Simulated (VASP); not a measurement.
# Li2Mg (P-3m1) in VASP: further runs

Runs on Li2Mg. Level: PBEsol. Tasks: single point.

Program: VASP 6.6.1. These are calculated values, not measurements. Logs are shortened: lines on timing, memory, paths and dates and some standing lists are left out, and cuts for length are marked.

**1. The crystal as given**

The structure is trigonal, space group P-3m1 (No. 164). Conventional cell: a = 3.166 Å, b = 3.166 Å, c = 15.415 Å, α = 90.00°, β = 90.00°, γ = 120.00°. Li (site symmetry 3m) has 12 Li at 3.13 to 3.17 Å as nearest neighbours. Li (site symmetry 3m) has 3 Mg at 3.13 Å and 9 Li at 3.13 to 3.17 Å as nearest neighbours. Mg (site symmetry 3m) has 3 Li at 3.13 Å and 9 Mg at 3.17 to 3.24 Å as nearest neighbours.

The cell comes from a database or a generator and needn't be the stable form of this composition.

**2. Single point, PBEsol**

INCAR reads:

```
SYSTEM = Li2Mg
  PREC = Accurate
  ENCUT = 520
  EDIFF = 1E-7
  ISMEAR = -1
  SIGMA = 0.1
  LREAL = .False.
  LASPH = .True.
  NELM = 100
  ALGO = Normal
  ISIF = 2
  LWAVE = .False.
  LCHARG = .False.
  GGA = PS
  NBANDS = 17
```

KPOINTS reads:

```
Automatic mesh
0
Gamma
  9 9 2
  0 0 0
```

POSCAR reads:

```
Li2Mg
1.0
    3.1662622092      0.0000000000      0.0000000000
   -1.5831305959      2.7420633821      0.0000000000
    0.0000000000      0.0000000000     15.4152591073
Li Mg
4 2
Direct
    0.3333333333      0.6666666667      0.9162520000
    0.6666666667      0.3333333333      0.7515150000
    0.3333333333      0.6666666667      0.2484850000
    0.6666666667      0.3333333333      0.0837480000
    0.3333333333      0.6666666667      0.5868170000
    0.6666666667      0.3333333333      0.4131830000
```

Potentials or basis: VASP PAW PBE potentials, release 64 (Li_sv, Mg).

Started as:

```bash
cat potpaw_PBE.64/Li_sv/POTCAR potpaw_PBE.64/Mg/POTCAR > POTCAR
mpirun -np 1 vasp_std > vasp.out
```

OUTCAR:

```text
SYSTEM = Li2Mg
   PREC = Accurate
   ENCUT = 520
   EDIFF = 1E-7
   ISMEAR = -1
   LREAL = .False.
   LASPH = .True.
   NELM = 100
   ISIF = 2
   GGA = PS

 ion  position               nearest neighbor table
   1  0.333  0.667  0.916-
   2  0.667  0.333  0.752-   5 3.13   5 3.13   5 3.13
   3  0.333  0.667  0.248-   6 3.13   6 3.13   6 3.13
   4  0.667  0.333  0.084-
   5  0.333  0.667  0.587-   2 3.13   2 3.13   2 3.13   6 3.24   6 3.24   6 3.24
   6  0.667  0.333  0.413-   3 3.13   3 3.13   3 3.13   5 3.24   5 3.24   5 3.24

  LATTYP: Found a hexagonal cell.
 ALAT       =     3.1662622092
 C/A-ratio  =     4.8685983942

  Lattice vectors:

 A1 = (   3.1662622092,   0.0000000000,   0.0000000000)
 A2 = (  -1.5831305959,   2.7420633821,   0.0000000000)
 A3 = (   0.0000000000,   0.0000000000,  15.4152591073)

Analysis of symmetry for initial positions (statically):
=====================================================================
 Subroutine PRICEL returns:
 Original cell was already a primitive cell.

 Routine SETGRP: Setting up the symmetry group for a
 hexagonal supercell.

 Subroutine GETGRP returns: Found 12 space group operations
 (whereof 12 operations were pure point group operations)
 out of a pool of 24 trial point group operations.

The static configuration has the point symmetry D_3d.

Analysis of symmetry for dynamics (positions and initial velocities):
=====================================================================
 Subroutine PRICEL returns:
 Original cell was already a primitive cell.

 Routine SETGRP: Setting up the symmetry group for a
 hexagonal supercell.

 Subroutine GETGRP returns: Found 12 space group operations
 (whereof 12 operations were pure point group operations)
 out of a pool of 24 trial point group operations.

The dynamic configuration has the point symmetry D_3d.

 Subroutine INISYM returns: Found 12 space group operations
 (whereof 12 operations are pure point group operations),
 and found     1 'primitive' translations

----------------------------------------------------------------------------------------

                                     Primitive cell

  volume of cell :     133.8367

  direct lattice vectors                    reciprocal lattice vectors
     3.166262209  0.000000000  0.000000000     0.315829813  0.182344377  0.000000000
    -1.583130596  2.742063382  0.000000000     0.000000000  0.364688871  0.000000000
     0.000000000  0.000000000 15.415259107     0.000000000  0.000000000  0.064870788

  length of vectors
     3.166262209  3.166261846 15.415259107     0.364688829  0.364688871  0.064870788

  position of ions in fractional coordinates (direct lattice)
     0.333333333  0.666666667  0.916252000
     0.666666667  0.333333333  0.751515000
     0.333333333  0.666666667  0.248485000
     0.666666667  0.333333333  0.083748000
     0.333333333  0.666666667  0.586817000
     0.666666667  0.333333333  0.413183000

  ion indices of the primitive-cell ions
   primitive index   ion index
                 1           1
                 2           2
                 3           3
                 4           4
                 5           5
                 6           6

----------------------------------------------------------------------------------------

 KPOINTS: Automatic mesh

Automatic generation of k-mesh.
 Grid dimensions read from file:
 generate k-points for:    9    9    2

 Generating k-lattice:

  Cartesian coordinates                     Fractional coordinates (reciprocal lattice)
     0.035092201  0.020260486  0.000000000     0.111111111  0.000000000  0.000000000
     0.000000000  0.040520986  0.000000000     0.000000000  0.111111111  0.000000000
     0.000000000  0.000000000  0.032435394     0.000000000  0.000000000  0.500000000

  Length of vectors
     0.040520981  0.040520986  0.032435394

  Shift w.r.t. Gamma in fractional coordinates (k-lattice)
     0.000000000  0.000000000  0.000000000

 Subroutine IBZKPT returns following result:
 ===========================================

 Found     24 irreducible k-points:

 Following reciprocal coordinates:
            Coordinates               Weight
  0.000000  0.000000  0.000000      1.000000
  0.111111 -0.000000  0.000000      6.000000
  0.222222 -0.000000  0.000000      6.000000
  0.333333 -0.000000  0.000000      6.000000
  0.444444 -0.000000  0.000000      6.000000
  0.111111  0.111111  0.000000      6.000000
[... 16 lines left out ...]
  0.333333  0.222222  0.500000     12.000000
  0.333333  0.333333  0.500000      2.000000
   k-points           NKPTS =     24   k-points in BZ     NKDIM =     24   number of bands    NBANDS=     17
   number of dos      NEDOS =    301   number of ions     NIONS =      6
   total plane-waves  NPLWV =  69120
   dimension x,y,z NGX =    24 NGY =   24 NGZ =  120
   dimension x,y,z NGXF=    48 NGYF=   48 NGZF=  240
   ions per type =               4   2
   NGX,Y,Z   is equivalent  to a cutoff of  12.60, 12.60, 12.94 a.u.
   NGXF,Y,Z  is equivalent  to a cutoff of  25.20, 25.20, 25.88 a.u.
 SYSTEM =  Li2Mg
   PREC   = accura    normal or accurate (medium, high low for compatibility)
   ISTART =      0    job   : 0-new  1-cont  2-samecut
   ICHARG =      2    charge: 1-file 2-atom 10-const
   ISPIN  =      1    spin polarized calculation?
   LNONCOLLINEAR =      F non collinear calculations
   LSORBIT =      F    spin-orbit coupling
   LASPH  =      T    aspherical Exc in radial PAW
   ENCUT  =  520.0 eV  38.22 Ry    6.18 a.u.   5.89  5.89 28.66*2*pi/ulx,y,z
   NELM   =    100;   NELMIN=  2; NELMDL= -5     # of ELM steps
   EDIFF  = 0.1E-06   stopping-criterion for ELM
   LREAL  =      F    real-space projection
   EDIFFG = 0.1E-05   stopping-criterion for IOM
   NSW    =      0    number of steps for IOM
   IBRION =     -1    ionic relax: 0-MD 1-quasi-New 2-CG
   NFREE  =      0    steps in history (QN), initial steepest desc. (CG)
   ISIF   =      2    stress and relaxation
   ISYM   =      2    0-nonsym 1-usesym 2-fastsym
   POTIM  = 0.5000    time-step for ionic-motion
   TEBEG  =    0.0;   TEEND  =   0.0 temperature during run
   PSTRESS=    0.0 pullay stress
   NELECT =      16.0000    total number of electrons
   NUPDOWN=      -1.0000    fix difference up-down
   EMIN   =  10.00;   EMAX   =-10.00  energy-range for DOS
   EFERMI =   0.00;   METHOD = LEGACY
   ISMEAR =    -1;   SIGMA  =   0.10  broadening in eV -4-tet -1-fermi 0-gaus
   EFERMI_NEDOS =   21; number of points for ismear=-14 and -15
   IALGO  =     38    algorithm
   IMIX   =      4    mixing-type and parameters
     AMIX     =   0.40;   BMIX     =  1.00
     AMIX_MAG =   1.60;   BMIX_MAG =  1.00
  volume/ion in A,a.u.               =      22.31       150.53
  Fermi-wavevector in a.u.,A,eV,Ry     =   0.806473  1.524013  8.849209  0.650398
  Thomas-Fermi vector in A             =   1.914912
   LORBIT       =      0    0 simple, 1 ext, 2 COOP (PROOUT), +10 PAW based schemes
   GGA     = PS    functional components
   LHFCALC =     F    Hartree Fock is set to
   AEXX    =    0.0000 exact exchange contribution
   IVDW    =     0    specifies the selected vdW correction
   LEPSILON=     F    determine dielectric tensor
   LRPA    =     F    only Hartree local field effects (RPA)
 non-spin polarized calculation
  energy-cutoff  :      520.00
  volume of cell :      133.84
 maximum number of plane-waves:      3628
 NGX is ok and might be reduce to    24
   NGX = 11   NGY = 11   NGZ = 57

 number of electron      16.0000019 magnetization

 Free energy of the ion-electron system (eV)
  ---------------------------------------------------
  ext. energy  EPLUGINS =         0.00000000
  ---------------------------------------------------
  free energy    TOTEN  =       -11.39940229 eV

  energy without entropy =      -11.31026467  energy(sigma->0) =      -11.35483348

 E-fermi :   1.1438     XC(G=0):  -7.4195

 val. band max:        1.1428160853   @ k =   0.3333   0.3333   0.0000
 cond. band min:       1.1465437359   @ k =   0.3333   0.3333   0.5000
 fundamental gap:      0.0037276505
 Fermi energy:         1.1438024018

 k-point     1 :       0.0000    0.0000    0.0000
  band No.  band energies     occupation
      1     -44.9613      2.00000
      2     -44.9549      2.00000
      3     -44.7908      2.00000
      4     -44.7908      2.00000
      5      -5.1034      2.00000
      6      -3.3599      2.00000
[... 9 lines left out ...]
     16      12.5545      0.00000
     17      12.5648      0.00000

 k-point     2 :       0.1111   -0.0000    0.0000
  band No.  band energies     occupation
      1     -44.9601      2.00000
      2     -44.9541      2.00000
      3     -44.7899      2.00000
      4     -44.7898      2.00000
      5      -4.8587      2.00000
      6      -3.1281      2.00000
[... 9 lines left out ...]
     16      10.6070      0.00000
     17      11.1209      0.00000

 k-point     3 :       0.2222   -0.0000    0.0000
  band No.  band energies     occupation
      1     -44.9572      2.00000
      2     -44.9521      2.00000
      3     -44.7874      2.00000
      4     -44.7874      2.00000
      5      -4.1286      2.00000
      6      -2.4390      2.00000
[... 9 lines left out ...]
     16       8.6127      0.00000
     17       9.4561      0.00000

 k-point     4 :       0.3333   -0.0000    0.0000
  band No.  band energies     occupation
      1     -44.9537      2.00000
      2     -44.9500      2.00000
      3     -44.7846      2.00000
      4     -44.7846      2.00000
      5      -2.9255      2.00000
      6      -1.3131      2.00000
[... 9 lines left out ...]
     16       6.8274      0.00000
     17       7.7221      0.00000

 k-point     5 :       0.4444   -0.0000    0.0000
  band No.  band energies     occupation
      1     -44.9511      2.00000
      2     -44.9489      2.00000
      3     -44.7828      2.00000
      4     -44.7827      2.00000
      5      -1.2740      2.00000
      6       0.1718      1.99988
[... 9 lines left out ...]
     16       5.9251      0.00000
     17       6.7116      0.00000

 k-point     6 :       0.1111    0.1111    0.0000
  band No.  band energies     occupation
      1     -44.9581      2.00000
      2     -44.9527      2.00000
      3     -44.7881      2.00000
      4     -44.7881      2.00000
      5      -4.3713      2.00000
      6      -2.6676      2.00000
[... 9 lines left out ...]
     16       9.3303      0.00000
     17       9.5410      0.00000
[... 281 lines left out ...]
 k-point    21 :       0.4444    0.1111    0.5000
  band No.  band energies     occupation
      1     -44.9504      2.00000
      2     -44.9486      2.00000
      3     -44.7823      2.00000
      4     -44.7823      2.00000
      5      -0.1875      2.00000
      6      -0.0579      1.99999
[... 9 lines left out ...]
     16       5.0038      0.00000
     17       6.1896      0.00000

 k-point    22 :       0.2222    0.2222    0.5000
  band No.  band energies     occupation
      1     -44.9520      2.00000
      2     -44.9492      2.00000
      3     -44.7834      2.00000
      4     -44.7834      2.00000
      5      -2.2114      2.00000
      6      -0.6640      2.00000
[... 9 lines left out ...]
     16       5.9006      0.00000
     17       6.1537      0.00000

 k-point    23 :       0.3333    0.2222    0.5000
  band No.  band energies     occupation
      1     -44.9499      2.00000
      2     -44.9485      2.00000
      3     -44.7819      2.00000
      4     -44.7819      2.00000
      5      -0.5747      2.00000
      6       0.8017      1.93671
[... 9 lines left out ...]
     16       4.9986      0.00000
     17       5.8252      0.00000

 k-point    24 :       0.3333    0.3333    0.5000
  band No.  band energies     occupation
      1     -44.9487      2.00000
      2     -44.9487      2.00000
      3     -44.7814      2.00000
      4     -44.7814      2.00000
      5       1.1465      0.98629
      6       1.2669      0.45196
[... 9 lines left out ...]
     16       4.5491      0.00000
     17       5.4965      0.00000

------------------------ aborting loop because EDIFF is reached ----------------------------------------

  FORCE on cell =-STRESS in cart. coord.  units (eV):
  Direction    XX          YY          ZZ          XY          YZ          ZX
  --------------------------------------------------------------------------------------
  -------------------------------------------------------------------------------------
  Total       -1.0811975     -1.0811974     -0.8117111     -0.0000002     -0.0000000      0.0000000
  in kB      -12.9431627    -12.9431615     -9.7171042     -0.0000024     -0.0000000      0.0000000
  external PRESSURE =     -11.8678095 kB  Pullay stress =       0.0000000 kB

 VOLUME and BASIS-vectors are now :
 -----------------------------------------------------------------------------
  energy-cutoff  :      520.00
  volume of cell :      133.84
      direct lattice vectors                 reciprocal lattice vectors
     3.166262209  0.000000000  0.000000000     0.315829813  0.182344377  0.000000000
    -1.583130596  2.742063382  0.000000000     0.000000000  0.364688871  0.000000000
     0.000000000  0.000000000 15.415259107     0.000000000  0.000000000  0.064870788

 POSITION                                       TOTAL-FORCE (eV/Angst)
 -----------------------------------------------------------------------------------
      0.00000      1.82804     14.12426         0.000000      0.000000     -0.003143
      1.58313      0.91402     11.58480        -0.000000      0.000000     -0.048987
      0.00000      1.82804      3.83046        -0.000000      0.000000      0.048987
      1.58313      0.91402      1.29100        -0.000000      0.000000      0.003143
      0.00000      1.82804      9.04594         0.000000     -0.000000      0.066725
      1.58313      0.91402      6.36932         0.000000      0.000000     -0.066725
 -----------------------------------------------------------------------------------
    total drift:                                0.000000      0.000000      0.000000

  FREE ENERGIE OF THE ION-ELECTRON SYSTEM (eV)
  ---------------------------------------------------
  free  energy   TOTEN  =       -11.3994022905 eV

  energy  without entropy=      -11.3102646683  energy(sigma->0) =      -11.35483348
```

Wall time 36 s (1 thread of Intel Xeon Platinum 8488C (Sapphire Rapids), shared host); peak memory 0.24 GiB.

Results:

```
Free energy            : -11.3994 eV
Largest force          : 0.067 eV/Å
Band gap on the k mesh : none (metal or under the smearing width)
```

Forces on the atoms (eV/Å):
```
Li   0.000  0.000 -0.003
Li   0.000  0.000 -0.049
Li   0.000  0.000  0.049
Li   0.000  0.000  0.003
Mg   0.000  0.000  0.067
Mg   0.000  0.000 -0.067
```

Caveat: the cutoff is under 1.25 times the usual one of these potentials, so pressure, stress and relaxed cells hold a basis-set (Pulay) error; the PAW data sets were made with another functional, which shifts forces and pressure a little.

[end of part 1 of 2]
